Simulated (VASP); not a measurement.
# CrCl3 (R-3) in VASP: single point with LDA

Aim: the single point of CrCl3 with LDA.

Program: VASP 6.6.1. These are calculated values, not measurements. Logs are shortened: lines on timing, memory, paths and dates and some standing lists are left out, and cuts for length are marked.

**1. The cell of the first run**

The structure is trigonal, space group R-3 (No. 148). Conventional cell: a = 5.996 Å, b = 5.996 Å, c = 17.885 Å, α = 90.00°, β = 90.00°, γ = 120.00°. Within 3.1 Å of Cr (site symmetry 3) lie 6 Cl at 2.35 Å. Within 3.2 Å of Cl (site symmetry 1) lie 2 Cr at 2.35 Å and 1 Cl at 3.18 Å. Cl (site symmetry 1) has 2 Cr at 2.35 Å and 1 Cl at 3.18 Å within 3.2 Å. Cl (site symmetry 1) has 2 Cr at 2.35 Å and 1 Cl at 3.18 Å within 3.2 Å.

**2. Single point, LDA, collinear spin, ferromagnetic start**

INCAR

```
PREC = Accurate
ENCUT = 520
EDIFF = 1E-6
ISMEAR = -1
SIGMA = 0.05
LREAL = Auto
LASPH = T
NELM = 150
ALGO = Normal
ISIF = 2
LWAVE = F
LCHARG = F
ISPIN = 2
MAGMOM = 3 3 3 3 0 0 0 0 0 0 0 0 0 0 0 0
LORBIT = 11
LMAXMIX = 4
NBANDS = 84
KPAR = 4
```

KPOINTS

```
Automatic mesh
0
Gamma
  5 5 3
```

POSCAR

```
CrCl3
1.0
    5.9961100620      0.0000000000      0.0000000000
   -2.9980550310     -1.7309278790     -5.9617363930
    0.0000000000     10.3855672740      0.0000000000
Cr Cl
4 12
Direct
    0.4997958850      0.9995917700      0.8332652950
    0.9997958850      0.9995917700      0.3332652950
    0.0002041150      0.0004082300      0.6667347050
    0.5002041150      0.0004082300      0.1667347050
    0.7102976400      0.7759784000      0.7846729600
    0.2102976400      0.7759784000      0.2846729600
    0.2901501800      0.2240216000      0.8594961000
    0.7901501800      0.2240216000      0.3594961000
    0.2098498200      0.7759784000      0.6405039000
    0.7098498200      0.7759784000      0.1405039000
    0.2561798600      0.2240216000      0.5371876600
    0.7561798600      0.2240216000      0.0371876600
    0.7897023600      0.2240216000      0.7153270400
    0.2897023600      0.2240216000      0.2153270400
    0.2438201400      0.7759784000      0.9628123400
    0.7438201400      0.7759784000      0.4628123400
```

Potentials or basis: VASP PAW LDA potentials, release 64 (Cr_pv, Cl).

The run is started by

```console
cat potpaw_LDA.64/Cr_pv/POTCAR potpaw_LDA.64/Cl/POTCAR > POTCAR
mpirun -np 4 vasp_std > vasp.out
```

OUTCAR:

```text
PREC = Accurate
   ENCUT = 520
   EDIFF = 1E-6
   ISMEAR = -1
   LREAL = Auto
   LASPH = T
   NELM = 150
   ISIF = 2
   ISPIN = 2
   LORBIT = 11

 ion  position               nearest neighbor table
   1  0.500  1.000  0.833-  15 2.35   9 2.35   5 2.35  12 2.35  13 2.35   7 2.35
   2  1.000  1.000  0.333-  16 2.35  10 2.35   6 2.35  11 2.35  14 2.35   8 2.35
   3  0.000  0.000  0.667-  11 2.35   7 2.35  13 2.35  16 2.35   5 2.35   9 2.35
   4  0.500  0.000  0.167-  12 2.35   8 2.35  14 2.35  15 2.35   6 2.35  10 2.35
   5  0.710  0.776  0.785-   1 2.35   3 2.35
   6  0.210  0.776  0.285-   2 2.35   4 2.35
   7  0.290  0.224  0.859-   3 2.35   1 2.35
   8  0.790  0.224  0.359-   4 2.35   2 2.35
   9  0.210  0.776  0.641-   1 2.35   3 2.35
  10  0.710  0.776  0.141-   2 2.35   4 2.35
  11  0.256  0.224  0.537-   3 2.35   2 2.35
  12  0.756  0.224  0.037-   4 2.35   1 2.35
  13  0.790  0.224  0.715-   3 2.35   1 2.35
  14  0.290  0.224  0.215-   4 2.35   2 2.35
  15  0.244  0.776  0.963-   1 2.35   4 2.35
  16  0.744  0.776  0.463-   2 2.35   3 2.35

  LATTYP: Found a base centered monoclinic cell.
 ALAT       =    12.4158627798
 B/A-ratio  =     0.4829394597
 C/A-ratio  =     0.8364756810
 COS(beta)  =    -0.2788252270

  Lattice vectors:

 A1 = (   2.9980550310,  -1.7309278790,  -5.9617363930)
 A2 = (  -2.9980550310,  -1.7309278790,  -5.9617363930)
 A3 = (   0.0000000000,  10.3855672740,   0.0000000000)

Analysis of symmetry for initial positions (statically):
=====================================================================
 Subroutine PRICEL returns following result:

  LATTYP: Found a trigonal (rhomboedric) cell.
 ALAT       =     6.8939644698
 COS(alpha) =     0.6217568126
[... 12 lines left out ...]
 Subroutine GETGRP returns: Found  2 space group operations
 (whereof  2 operations were pure point group operations)
 out of a pool of  4 trial point group operations.

The static configuration has the point symmetry S_2 .

Analysis of symmetry for dynamics (positions and initial velocities):
=====================================================================
 Subroutine PRICEL returns following result:

  LATTYP: Found a trigonal (rhomboedric) cell.
 ALAT       =     6.8939644698
 COS(alpha) =     0.6217568126
[... 12 lines left out ...]
 Subroutine GETGRP returns: Found  2 space group operations
 (whereof  2 operations were pure point group operations)
 out of a pool of  4 trial point group operations.

The dynamic configuration has the point symmetry S_2 .

Analysis of structural, dynamic, and magnetic symmetry:
=====================================================================
 Subroutine PRICEL returns following result:

  LATTYP: Found a trigonal (rhomboedric) cell.
 ALAT       =     6.8939644698
 COS(alpha) =     0.6217568126
[... 12 lines left out ...]
 Subroutine GETGRP returns: Found  2 space group operations
 (whereof  2 operations were pure point group operations)
 out of a pool of  4 trial point group operations.

The overall configuration has the point symmetry S_2 .

 Subroutine INISYM returns: Found  2 space group operations
 (whereof  2 operations are pure point group operations),
 and found     2 'primitive' translations

----------------------------------------------------------------------------------------

                                     Primitive cell

  volume of cell :     185.6276

  direct lattice vectors                    reciprocal lattice vectors
    -2.998055031 -1.730927879 -5.961736393    -0.166774791 -0.096287470 -0.055912122
     0.000000000  3.461855758 -5.961736393    -0.000000000  0.192574941 -0.055912122
     2.998055031 -1.730927879 -5.961736393     0.166774791 -0.096287470 -0.055912122

  length of vectors
     6.893964470  6.893964470  6.893964470     0.200527487  0.200527487  0.200527487

  position of ions in fractional coordinates (direct lattice)
     0.666530590  0.666530590  0.666530590
     0.333469410  0.333469410  0.333469410
     0.281007800  0.569345920  0.925624680
     0.074375320  0.718992200  0.430654080
     0.925624680  0.281007800  0.569345920
[... 69 lines left out ...]
   number of dos      NEDOS =    301   number of ions     NIONS =     16
   total plane-waves  NPLWV = 207360
   dimension x,y,z NGX =    48 NGY =   54 NGZ =   80
   dimension x,y,z NGXF=    96 NGYF=  108 NGZF=  160
   ions per type =               4  12
   NGX,Y,Z   is equivalent  to a cutoff of  13.31, 13.02, 12.81 a.u.
   NGXF,Y,Z  is equivalent  to a cutoff of  26.62, 26.04, 25.61 a.u.
 SYSTEM =  unknown system
   PREC   = accura    normal or accurate (medium, high low for compatibility)
   ISTART =      0    job   : 0-new  1-cont  2-samecut
   ICHARG =      2    charge: 1-file 2-atom 10-const
   ISPIN  =      2    spin polarized calculation?
   LNONCOLLINEAR =      F non collinear calculations
   LSORBIT =      F    spin-orbit coupling
   LASPH  =      T    aspherical Exc in radial PAW
   ENCUT  =  520.0 eV  38.22 Ry    6.18 a.u.  11.15 12.82 19.31*2*pi/ulx,y,z
   NELM   =    150;   NELMIN=  2; NELMDL= -5     # of ELM steps
   EDIFF  = 0.1E-05   stopping-criterion for ELM
   LREAL  =      T    real-space projection
   EDIFFG = 0.1E-04   stopping-criterion for IOM
   NSW    =      0    number of steps for IOM
   IBRION =     -1    ionic relax: 0-MD 1-quasi-New 2-CG
   NFREE  =      0    steps in history (QN), initial steepest desc. (CG)
   ISIF   =      2    stress and relaxation
   ISYM   =      2    0-nonsym 1-usesym 2-fastsym
   POTIM  = 0.5000    time-step for ionic-motion
   TEBEG  =    0.0;   TEEND  =   0.0 temperature during run
   PSTRESS=    0.0 pullay stress
   NELECT =     132.0000    total number of electrons
   NUPDOWN=      -1.0000    fix difference up-down
   EMIN   =  10.00;   EMAX   =-10.00  energy-range for DOS
   EFERMI =   0.00;   METHOD = LEGACY
   ISMEAR =    -1;   SIGMA  =   0.05  broadening in eV -4-tet -1-fermi 0-gaus
   EFERMI_NEDOS =   21; number of points for ismear=-14 and -15
   IALGO  =     38    algorithm
   IMIX   =      4    mixing-type and parameters
     AMIX     =   0.40;   BMIX     =  1.00
     AMIX_MAG =   1.60;   BMIX_MAG =  1.00
  volume/ion in A,a.u.               =      23.20       156.58
  Fermi-wavevector in a.u.,A,eV,Ry     =   1.159779  2.191665 18.301027  1.345088
  Thomas-Fermi vector in A             =   2.296368
   LORBIT       =     11    0 simple, 1 ext, 2 COOP (PROOUT), +10 PAW based schemes
   GGA     = CA    functional components
   LHFCALC =     F    Hartree Fock is set to
   AEXX    =    0.0000 exact exchange contribution
   IVDW    =     0    specifies the selected vdW correction
   LEPSILON=     F    determine dielectric tensor
   LRPA    =     F    only Hartree local field effects (RPA)
 spin polarized calculation
  energy-cutoff  :      520.00
  volume of cell :      371.26
 maximum number of plane-waves:     10015
 NGX is ok and might be reduce to    48
   NGX = 23   NGY = 25   NGZ = 39

 number of electron     132.0000004 magnetization      12.0000003

 Free energy of the ion-electron system (eV)
  ---------------------------------------------------
  ext. energy  EPLUGINS =         0.00000000
  ---------------------------------------------------
  free energy    TOTEN  =       -85.74589997 eV

  energy without entropy =      -85.74589890  energy(sigma->0) =      -85.74589943

 E-fermi :   2.4436     XC(G=0):  -9.2632

 val. band max:        1.7729412078   @ k =   0.0000   0.0000   0.0000
 cond. band min:       3.1465741823   @ k =  -0.4000  -0.0000   0.3333
 fundamental gap:      1.3736329745
 Fermi energy:         2.4436302609

 spin component 1

 k-point     1 :       0.0000    0.0000    0.0000
  band No.  band energies     occupation
      1     -41.9319      1.00000
      2     -41.9308      1.00000
      3     -41.9308      1.00000
      4     -41.9290      1.00000
      5     -41.9275      1.00000
      6     -41.9267      1.00000
[... 1933 lines left out ...]
     77       3.3191      0.00000
     78       3.3701      0.00000

 [... further k-points ...]

 spin component 2

 k-point     1 :       0.0000    0.0000    0.0000
  band No.  band energies     occupation
      1     -39.2761      1.00000
      2     -39.2747      1.00000
      3     -39.2747      1.00000
      4     -39.2740      1.00000
      5     -39.2721      1.00000
      6     -39.2701      1.00000
[... 1933 lines left out ...]
     77       4.7683      0.00000
     78       4.7876      0.00000

 [... further k-points ...]

 [bands above 78 left out]

------------------------ aborting loop because EDIFF is reached ----------------------------------------

  FORCE on cell =-STRESS in cart. coord.  units (eV):
  Direction    XX          YY          ZZ          XY          YZ          ZX
  --------------------------------------------------------------------------------------
  -------------------------------------------------------------------------------------
  Total      -10.8737639    -10.8769801     -9.9233197     -0.0054430      0.0005118     -0.0061742
  in kB      -46.9264707    -46.9403505    -42.8247640     -0.0234896      0.0022088     -0.0266451
  external PRESSURE =     -45.5638617 kB  Pullay stress =       0.0000000 kB

 VOLUME and BASIS-vectors are now :
 -----------------------------------------------------------------------------
  energy-cutoff  :      520.00
  volume of cell :      371.26
      direct lattice vectors                 reciprocal lattice vectors
     5.996110062  0.000000000  0.000000000     0.166774791  0.000000000 -0.083868183
    -2.998055031 -1.730927879 -5.961736393     0.000000000  0.000000000 -0.167736366
     0.000000000 10.385567274  0.000000000     0.000000000  0.096287470 -0.027956061

 POSITION                                       TOTAL-FORCE (eV/Angst)
 -----------------------------------------------------------------------------------
     -0.00000      6.92371     -5.95930         0.000151      0.000478     -0.010484
      2.99806      1.73093     -5.95930         0.000151      0.000478     -0.010484
      0.00000      6.92371     -0.00243        -0.000151     -0.000478      0.010484
      2.99806      1.73093     -0.00243        -0.000151     -0.000478      0.010484
      1.93260      6.80611     -4.62618        -0.144339     -0.249785     -0.462076
     -1.06546      1.61333     -4.62618        -0.144339     -0.249785     -0.462076
[... 8 lines left out ...]
     -0.86445      8.65619     -4.62618         0.287872     -0.000066     -0.461814
      2.13360      3.46341     -4.62618         0.287872     -0.000066     -0.461814
 -----------------------------------------------------------------------------------
    total drift:                                0.000000     -0.000000     -0.000000

  FREE ENERGIE OF THE ION-ELECTRON SYSTEM (eV)
  ---------------------------------------------------
  free  energy   TOTEN  =       -85.7458999656 eV

  energy  without entropy=      -85.7458988954  energy(sigma->0) =      -85.74589943

 total charge

# of ion       s       p       d       tot
------------------------------------------
    1        0.268   6.273   4.043  10.583
    2        0.268   6.273   4.043  10.583
    3        0.268   6.273   4.043  10.583
    4        0.268   6.273   4.043  10.583
    5        1.600   3.478   0.000   5.078
    6        1.600   3.478   0.000   5.078
[... 8 lines left out ...]
   15        1.600   3.478   0.000   5.078
   16        1.600   3.478   0.000   5.078
--------------------------------------------------
tot         20.269  66.827  16.170 103.267

 magnetization (x)

# of ion       s       p       d       tot
------------------------------------------
    1        0.025   0.023   2.774   2.823
    2        0.025   0.023   2.774   2.823
    3        0.025   0.023   2.774   2.823
    4        0.025   0.023   2.774   2.823
    5       -0.000  -0.013   0.000  -0.013
    6       -0.000  -0.013   0.000  -0.013
[... 8 lines left out ...]
   15       -0.000  -0.013   0.000  -0.013
   16       -0.000  -0.013   0.000  -0.013
--------------------------------------------------
tot          0.099  -0.061  11.097  11.135
```

It took 12 min on 4 MPI ranks of Intel Xeon Platinum 8488C (Sapphire Rapids), shared host; peak memory 1.4 GiB.

Results:

- Free energy: -85.7459 eV
- Pressure: -4.6 GPa
- Largest force: 0.545 eV/Å
- Band gap on the k mesh: 1.37 eV
- Net moment: 12.00 μB per cell
- Site moments: Cr +2.82; Cl -0.01 μB
- Valence electrons inside the program's atomic spheres: Cr 10.58; Cl 5.08

Forces on the atoms (eV/Å):
```
Cr   0.000  0.000 -0.010
Cr   0.000  0.000 -0.010
Cr   0.000  0.000  0.010
Cr   0.000  0.000  0.010
Cl  -0.144 -0.250 -0.462
Cl  -0.144 -0.250 -0.462
Cl   0.143 -0.250  0.462
Cl   0.143 -0.250  0.462
Cl  -0.143  0.250 -0.462
Cl  -0.143  0.250 -0.462
Cl  -0.288  0.000  0.462
Cl  -0.288  0.000  0.462
Cl   0.144  0.250  0.462
Cl   0.144  0.250  0.462
Cl   0.288  0.000 -0.462
Cl   0.288  0.000 -0.462
```

Levels at points of the mesh, in eV from the valence-band top:
Spin up:
```
           k point  band 68  band 69  band 70  band 71  band 72  band 73  band 74  band 75  band 76  band 77
(0.00, 0.00, 0.00)    -0.27    -0.24    -0.24    -0.22     0.00     1.46     1.55     1.55     1.56     1.61
```
Spin down:
| k point | band 58 | band 59 | band 60 | band 61 | band 62 | band 63 |
| --- | --- | --- | --- | --- | --- | --- |
| (0.00, 0.00, 0.00) | -1.44 | -1.40 | -1.40 | 1.50 | 1.53 | 1.74 |

Caveat: the cell stands under tension; the run started ferromagnetic, and an antiferromagnetic order may lie lower in energy. A k mesh can miss the band edges.
